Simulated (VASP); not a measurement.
# IrRu (P-6m2) in VASP: a series of runs

The runs below take IrRu through single point, with PBEsol.

All numbers are computed with VASP 6.6.1; they aren't measurements. Logs are shortened: lines on timing, memory, paths and dates and some standing lists are left out, and cuts for length are marked.

**1. The crystal as given**

Symmetry: P-6m2, No. 187, hexagonal system. Conventional cell: a = 2.669 Å, b = 2.669 Å, c = 4.242 Å, α = 90.00°, β = 90.00°, γ = 120.00°. Around Ru (site symmetry -6m2) lie 6 Ir at 2.62 Å and 6 Ru at 2.67 Å. Ir (site symmetry -6m2) is surrounded by 6 Ru at 2.62 Å and 6 Ir at 2.67 Å.

The cell comes from a database or a generator and needn't be the stable form of this composition.

**2. Single point, PBEsol**

INCAR

```
SYSTEM = IrRu
PREC = Accurate
ENCUT = 520
EDIFF = 1E-7
ISMEAR = -1
SIGMA = 0.15
LREAL = .False.
LASPH = .True.
NELM = 100
ALGO = Normal
ISIF = 2
LWAVE = .False.
LCHARG = .False.
GGA = PS
NBANDS = 18
```

KPOINTS

```
regular mesh
0
Gamma
  12 12 7
  0 0 0
```

POSCAR

```
IrRu
1.0
    2.6692849631      0.0000000000      0.0000000000
   -1.3346429713      2.3116684420      0.0000000000
    0.0000000000      0.0000000000      4.2422916018
Ru Ir
1 1
Direct
    0.6666666667      0.3333333333      0.0000000000
    0.0000000000      0.0000000000      0.5000000000
```

Potentials or basis: VASP PAW PBE potentials, release 64 (Ru_pv, Ir).

Run with:

```
cat potpaw_PBE.64/Ru_pv/POTCAR potpaw_PBE.64/Ir/POTCAR > POTCAR
mpirun -np 1 vasp_std > vasp.out
```

OUTCAR:

```text
SYSTEM = IrRu
   PREC = Accurate
   ENCUT = 520
   EDIFF = 1E-7
   ISMEAR = -1
   LREAL = .False.
   LASPH = .True.
   NELM = 100
   ISIF = 2
   GGA = PS

 ion  position               nearest neighbor table
   1  0.667  0.333  0.000-   2 2.62   2 2.62   2 2.62   2 2.62   2 2.62   2 2.62
   2  0.000  0.000  0.500-   1 2.62   1 2.62   1 2.62   1 2.62   1 2.62   1 2.62

  LATTYP: Found a hexagonal cell.
 ALAT       =     2.6692849631
 C/A-ratio  =     1.5892988798

  Lattice vectors:

 A1 = (   2.6692849631,   0.0000000000,   0.0000000000)
 A2 = (  -1.3346429713,   2.3116684420,   0.0000000000)
 A3 = (   0.0000000000,   0.0000000000,   4.2422916018)

Analysis of symmetry for initial positions (statically):
=====================================================================
 Subroutine PRICEL returns:
 Original cell was already a primitive cell.

 Routine SETGRP: Setting up the symmetry group for a
 hexagonal supercell.

 Subroutine GETGRP returns: Found 12 space group operations
 (whereof 12 operations were pure point group operations)
 out of a pool of 24 trial point group operations.

The static configuration has the point symmetry D_3h.

Analysis of symmetry for dynamics (positions and initial velocities):
=====================================================================
 Subroutine PRICEL returns:
 Original cell was already a primitive cell.

 Routine SETGRP: Setting up the symmetry group for a
 hexagonal supercell.

 Subroutine GETGRP returns: Found 12 space group operations
 (whereof 12 operations were pure point group operations)
 out of a pool of 24 trial point group operations.

The dynamic configuration has the point symmetry D_3h.

 Subroutine INISYM returns: Found 12 space group operations
 (whereof 12 operations are pure point group operations),
 and found     1 'primitive' translations

----------------------------------------------------------------------------------------

                                     Primitive cell

  volume of cell :      26.1771

  direct lattice vectors                    reciprocal lattice vectors
     2.669284963  0.000000000  0.000000000     0.374632163  0.216294073  0.000000000
    -1.334642971  2.311668442  0.000000000     0.000000000  0.432587988  0.000000000
     0.000000000  0.000000000  4.242291602     0.000000000  0.000000000  0.235721656

  length of vectors
     2.669284963  2.669285082  4.242291602     0.432588007  0.432587988  0.235721656

  position of ions in fractional coordinates (direct lattice)
     0.666666667  0.333333333  0.000000000
     0.000000000  0.000000000  0.500000000

  ion indices of the primitive-cell ions
   primitive index   ion index
                 1           1
                 2           2

----------------------------------------------------------------------------------------

 KPOINTS: regular mesh

Automatic generation of k-mesh.
 Grid dimensions read from file:
 generate k-points for:   12   12    7

 Generating k-lattice:

  Cartesian coordinates                     Fractional coordinates (reciprocal lattice)
     0.031219347  0.018024506  0.000000000     0.083333333  0.000000000  0.000000000
     0.000000000  0.036048999  0.000000000     0.000000000  0.083333333  0.000000000
     0.000000000  0.000000000  0.033674522     0.000000000  0.000000000  0.142857143

  Length of vectors
     0.036049001  0.036048999  0.033674522

  Shift w.r.t. Gamma in fractional coordinates (k-lattice)
     0.000000000  0.000000000  0.000000000

 Subroutine IBZKPT returns following result:
 ===========================================

 Found     76 irreducible k-points:

 Following reciprocal coordinates:
            Coordinates               Weight
  0.000000  0.000000  0.000000      1.000000
  0.083333  0.000000  0.000000      6.000000
  0.166667  0.000000  0.000000      6.000000
  0.250000 -0.000000  0.000000      6.000000
  0.333333  0.000000  0.000000      6.000000
  0.416667  0.000000  0.000000      6.000000
[... 16 lines left out ...]
  0.250000 -0.000000  0.142857     12.000000
  0.333333  0.000000  0.142857     12.000000
 [... further k-points ...]
   k-points           NKPTS =     76   k-points in BZ     NKDIM =     76   number of bands    NBANDS=     18
   number of dos      NEDOS =    301   number of ions     NIONS =      2
   total plane-waves  NPLWV =  12800
   dimension x,y,z NGX =    20 NGY =   20 NGZ =   32
   dimension x,y,z NGXF=    40 NGYF=   40 NGZF=   64
   ions per type =               1   1
   NGX,Y,Z   is equivalent  to a cutoff of  12.46, 12.46, 12.54 a.u.
   NGXF,Y,Z  is equivalent  to a cutoff of  24.91, 24.91, 25.08 a.u.
 SYSTEM =  IrRu
   PREC   = accura    normal or accurate (medium, high low for compatibility)
   ISTART =      0    job   : 0-new  1-cont  2-samecut
   ICHARG =      2    charge: 1-file 2-atom 10-const
   ISPIN  =      1    spin polarized calculation?
   LNONCOLLINEAR =      F non collinear calculations
   LSORBIT =      F    spin-orbit coupling
   LASPH  =      T    aspherical Exc in radial PAW
   ENCUT  =  520.0 eV  38.22 Ry    6.18 a.u.   4.96  4.96  7.89*2*pi/ulx,y,z
   NELM   =    100;   NELMIN=  2; NELMDL= -5     # of ELM steps
   EDIFF  = 0.1E-06   stopping-criterion for ELM
   LREAL  =      F    real-space projection
   EDIFFG = 0.1E-05   stopping-criterion for IOM
   NSW    =      0    number of steps for IOM
   IBRION =     -1    ionic relax: 0-MD 1-quasi-New 2-CG
   NFREE  =      0    steps in history (QN), initial steepest desc. (CG)
   ISIF   =      2    stress and relaxation
   ISYM   =      2    0-nonsym 1-usesym 2-fastsym
   POTIM  = 0.5000    time-step for ionic-motion
   TEBEG  =    0.0;   TEEND  =   0.0 temperature during run
   PSTRESS=    0.0 pullay stress
   NELECT =      23.0000    total number of electrons
   NUPDOWN=      -1.0000    fix difference up-down
   EMIN   =  10.00;   EMAX   =-10.00  energy-range for DOS
   EFERMI =   0.00;   METHOD = LEGACY
   ISMEAR =    -1;   SIGMA  =   0.15  broadening in eV -4-tet -1-fermi 0-gaus
   EFERMI_NEDOS =   21; number of points for ismear=-14 and -15
   IALGO  =     38    algorithm
   IMIX   =      4    mixing-type and parameters
     AMIX     =   0.40;   BMIX     =  1.00
     AMIX_MAG =   1.60;   BMIX_MAG =  1.00
  volume/ion in A,a.u.               =      13.09        88.33
  Fermi-wavevector in a.u.,A,eV,Ry     =   1.567992  2.963075 33.451259  2.458598
  Thomas-Fermi vector in A             =   2.670089
   LORBIT       =      0    0 simple, 1 ext, 2 COOP (PROOUT), +10 PAW based schemes
   GGA     = PS    functional components
   LHFCALC =     F    Hartree Fock is set to
   AEXX    =    0.0000 exact exchange contribution
   IVDW    =     0    specifies the selected vdW correction
   LEPSILON=     F    determine dielectric tensor
   LRPA    =     F    only Hartree local field effects (RPA)
 non-spin polarized calculation
  energy-cutoff  :      520.00
  volume of cell :       26.18
 maximum number of plane-waves:       720
 NGX is ok and might be reduce to    20
   NGX =  9   NGY =  9   NGZ = 15

 number of electron      22.9999997 magnetization

 Free energy of the ion-electron system (eV)
  ---------------------------------------------------
  ext. energy  EPLUGINS =         0.00000000
  ---------------------------------------------------
  free energy    TOTEN  =       -20.04683395 eV

  energy without entropy =      -19.91620541  energy(sigma->0) =      -19.98151968

 E-fermi :  12.6506     XC(G=0): -14.5380

 val. band max:       12.6284085880   @ k =   0.3333   0.0000   0.2857
 cond. band min:      12.6582929075   @ k =   0.1667   0.0000   0.4286
 fundamental gap:      0.0298843194
 Fermi energy:        12.6505549370

 k-point     1 :       0.0000    0.0000    0.0000
  band No.  band energies     occupation
      1     -30.7697      2.00000
      2     -30.1849      2.00000
      3     -30.1849      2.00000
      4       1.9671      2.00000
      5       4.9941      2.00000
      6       8.7023      2.00000
[... 10 lines left out ...]
     17      22.7361      0.00000
     18      27.0416      0.00000

 k-point     2 :       0.0833    0.0000    0.0000
  band No.  band energies     occupation
      1     -30.7626      2.00000
      2     -30.2447      2.00000
      3     -30.1987      2.00000
      4       2.2580      2.00000
      5       5.2060      2.00000
      6       8.3317      2.00000
[... 10 lines left out ...]
     17      22.7351      0.00000
     18      27.5631      0.00000

 k-point     3 :       0.1667    0.0000    0.0000
  band No.  band energies     occupation
      1     -30.7431      2.00000
      2     -30.4063      2.00000
      3     -30.2360      2.00000
      4       3.0613      2.00000
      5       5.7073      2.00000
      6       7.7859      2.00000
[... 10 lines left out ...]
     17      22.7324      0.00000
     18      28.4564      0.00000

 k-point     4 :       0.2500   -0.0000    0.0000
  band No.  band energies     occupation
      1     -30.7163      2.00000
      2     -30.6227      2.00000
      3     -30.2868      2.00000
      4       4.1054      2.00000
      5       5.9822      2.00000
      6       7.5708      2.00000
[... 375 lines left out ...]
      4       3.2452      2.00000
      5       5.8192      2.00000
      6       7.7982      2.00000
[... 10 lines left out ...]
     17      23.1305      0.00000
     18      28.2058      0.00000

 k-point    23 :       0.2500   -0.0000    0.1429
  band No.  band energies     occupation
      1     -30.7188      2.00000
      2     -30.6217      2.00000
      3     -30.2871      2.00000
      4       4.2143      2.00000
      5       6.0892      2.00000
      6       7.4204      2.00000
[... 10 lines left out ...]
     17      23.1745      0.00000
     18      26.9090      0.00000

 k-point    24 :       0.3333    0.0000    0.1429
  band No.  band energies     occupation
      1     -30.8333      2.00000
      2     -30.6899      2.00000
      3     -30.3375      2.00000
      4       4.7197      2.00000
      5       5.8745      2.00000
      6       6.8686      2.00000
[... 10 lines left out ...]
     17      23.0659      0.00000
     18      24.6141      0.00000

 [... further k-points ...]
[... 5 lines left out ...]
  --------------------------------------------------------------------------------------
  -------------------------------------------------------------------------------------
  Total        3.1443472      3.1443468      3.4272820     -0.0000007      0.0000000      0.0000000
  in kB      192.4509575    192.4509332    209.7680891     -0.0000408      0.0000000      0.0000000
  external PRESSURE =     198.2233266 kB  Pullay stress =       0.0000000 kB

 VOLUME and BASIS-vectors are now :
 -----------------------------------------------------------------------------
  energy-cutoff  :      520.00
  volume of cell :       26.18
      direct lattice vectors                 reciprocal lattice vectors
     2.669284963  0.000000000  0.000000000     0.374632163  0.216294073  0.000000000
    -1.334642971  2.311668442  0.000000000     0.000000000  0.432587988  0.000000000
     0.000000000  0.000000000  4.242291602     0.000000000  0.000000000  0.235721656

 POSITION                                       TOTAL-FORCE (eV/Angst)
 -----------------------------------------------------------------------------------
      1.33464      0.77056      0.00000        -0.000000      0.000000      0.000000
      0.00000      0.00000      2.12115         0.000000     -0.000000      0.000000
 -----------------------------------------------------------------------------------
    total drift:                                0.000002     -0.000001      0.000000

  FREE ENERGIE OF THE ION-ELECTRON SYSTEM (eV)
  ---------------------------------------------------
  free  energy   TOTEN  =       -20.0468339547 eV

  energy  without entropy=      -19.9162054148  energy(sigma->0) =      -19.98151968
```

Run time: 23 s. Hardware: 1 thread of AMD EPYC 7R13 (Zen 3), shared host; peak memory 0.14 GiB.

What came out:

- Free energy: -20.0468 eV
- Pressure: 19.8 GPa
- Band gap on the k mesh: none (metal or under the smearing width)

Levels at points of the mesh, in eV from the Fermi level:
| k point | band 8 | band 9 | band 10 | band 11 | band 12 | band 13 | band 14 | band 15 |
| --- | --- | --- | --- | --- | --- | --- | --- | --- |
| (0.00, 0.00, 0.00) | -3.43 | -2.57 | -2.57 | -2.27 | -2.27 | 0.11 | 0.74 | 0.74 |
| (0.50, 0.00, 0.00) | -3.08 | -2.98 | -2.47 | 0.96 | 1.59 | 1.62 | 3.63 | 5.40 |

Caveat: so large a pressure means that the cell lies far from this level's equilibrium, or that cutoff or potentials fall short; the potentials were made for another functional, which shifts forces and pressure. The run has no spin-orbit coupling, so splittings on Ir are missing.

**3. Single point, PBEsol**

This run uses another cell than the first one, of 13.51 Å³/atom, 1.032 times its volume.

INCAR

```
ALGO = Normal ; EDIFF = 1E-6
ENCUT = 520 ; GGA = PS
ISIF = 2 ; ISMEAR = -1
LASPH = True ; LCHARG = False
LREAL = False ; LWAVE = False
NBANDS = 18 ; NELM = 100
PREC = Accurate ; SIGMA = 0.15
```

KPOINTS

```
k-points
0
Gamma
  12 12 7
```

POSCAR

```
IrRu
1.0
    2.6973847645      0.0000000000      0.0000000000
   -1.3486928772      2.3360035823      0.0000000000
    0.0000000000      0.0000000000      4.2869505848
Ru Ir
1 1
Direct
    0.6666666667      0.3333333333      0.0000000000
    0.0000000000      0.0000000000      0.5000000000
```

Potentials or basis: VASP PAW PBE potentials, release 64 (Ru_pv, Ir).

Run with:

```
cat potpaw_PBE.64/Ru_pv/POTCAR potpaw_PBE.64/Ir/POTCAR > POTCAR
mpirun -np 1 vasp_std > vasp.out
```

Wall time 22 s (1 thread of AMD EPYC 7R13 (Zen 3), shared host); peak memory 0.14 GiB.

It converged, with:

```yaml
Free_energy: -20.1144 eV
Pressure: 6.3 GPa
Band_gap_on_the_k_mesh: none (metal or under the smearing width)
```

Stress tensor (GPa, compression positive):
```
5.95 0.00 0.00
0.00 5.95 0.00
0.00 0.00 7.01
```

Levels at points of the mesh, in eV from the Fermi level:
```
           k point  band 8  band 9  band 10  band 11  band 12  band 13  band 14  band 15
(0.00, 0.00, 0.00)   -3.27   -2.45    -2.45    -2.16    -2.16     0.14     0.71     0.71
(0.50, 0.00, 0.00)   -2.94   -2.87    -2.36     0.91     1.50     1.54     3.47     5.19
```

Caveat: the PAW data sets were made with another functional, which shifts forces and pressure a little.

**4. Single point, PBEsol**

This run uses another cell than the first one, of 13.92 Å³/atom, 1.064 times its volume.

INCAR

```
PREC     = Accurate       # precision mode
ENCUT    = 520            # plane-wave cutoff, eV
EDIFF    = 1E-6           # SCF threshold, eV
ISMEAR   = -1             # smearing method
SIGMA    = 0.15           # smearing width, eV
LREAL    = False          # projectors in reciprocal space
LASPH    = True           # aspherical terms in the spheres
NELM     = 80             # most SCF steps
ALGO     = Normal         # electronic algorithm
ISIF     = 2              # what is computed and relaxed
LWAVE    = False          # write WAVECAR
LCHARG   = False          # write CHGCAR
GGA      = PS             # functional
NBANDS   = 18             # bands
```

KPOINTS

```
regular mesh
0
Gamma
  12 12 7
```

POSCAR

```
IrRu
1.0
    2.7249110000      0.0000000000      0.0000000000
   -1.3624560000      2.3598420000      0.0000000000
    0.0000000000      0.0000000000      4.3306980000
Ru Ir
1 1
Direct
    0.6666666667      0.3333333333      0.0000000000
    0.0000000000      0.0000000000      0.5000000000
```

Run with:

```
cat potpaw_PBE.64/Ru_pv/POTCAR potpaw_PBE.64/Ir/POTCAR > POTCAR
mpirun -np 1 vasp_std > vasp.out
```

Wall time 24 s (1 thread of AMD EPYC 7R13 (Zen 3), shared host); peak memory 0.14 GiB.

It converged, with:

- Free energy: -20.1175 eV
- Pressure: -5.0 GPa
- Band gap on the k mesh: none (metal or under the smearing width)

Stress tensor (GPa, compression positive):
```
-5.13  0.00  0.00
 0.00 -5.13  0.00
 0.00  0.00 -4.67
```

Levels at points of the mesh, in eV from the Fermi level:
```
           k point  band 8  band 9  band 10  band 11  band 12  band 13  band 14  band 15
(0.00, 0.00, 0.00)   -3.12   -2.33    -2.33    -2.06    -2.06     0.16     0.68     0.68
(0.50, 0.00, 0.00)   -2.81   -2.77    -2.25     0.85     1.42     1.46     3.34     5.00
```

Caveat: the PAW data sets were made with another functional, which shifts forces and pressure a little. Spin-orbit coupling is left out, which matters for the levels of Ir.

(Part 1 of 2 ends here.)
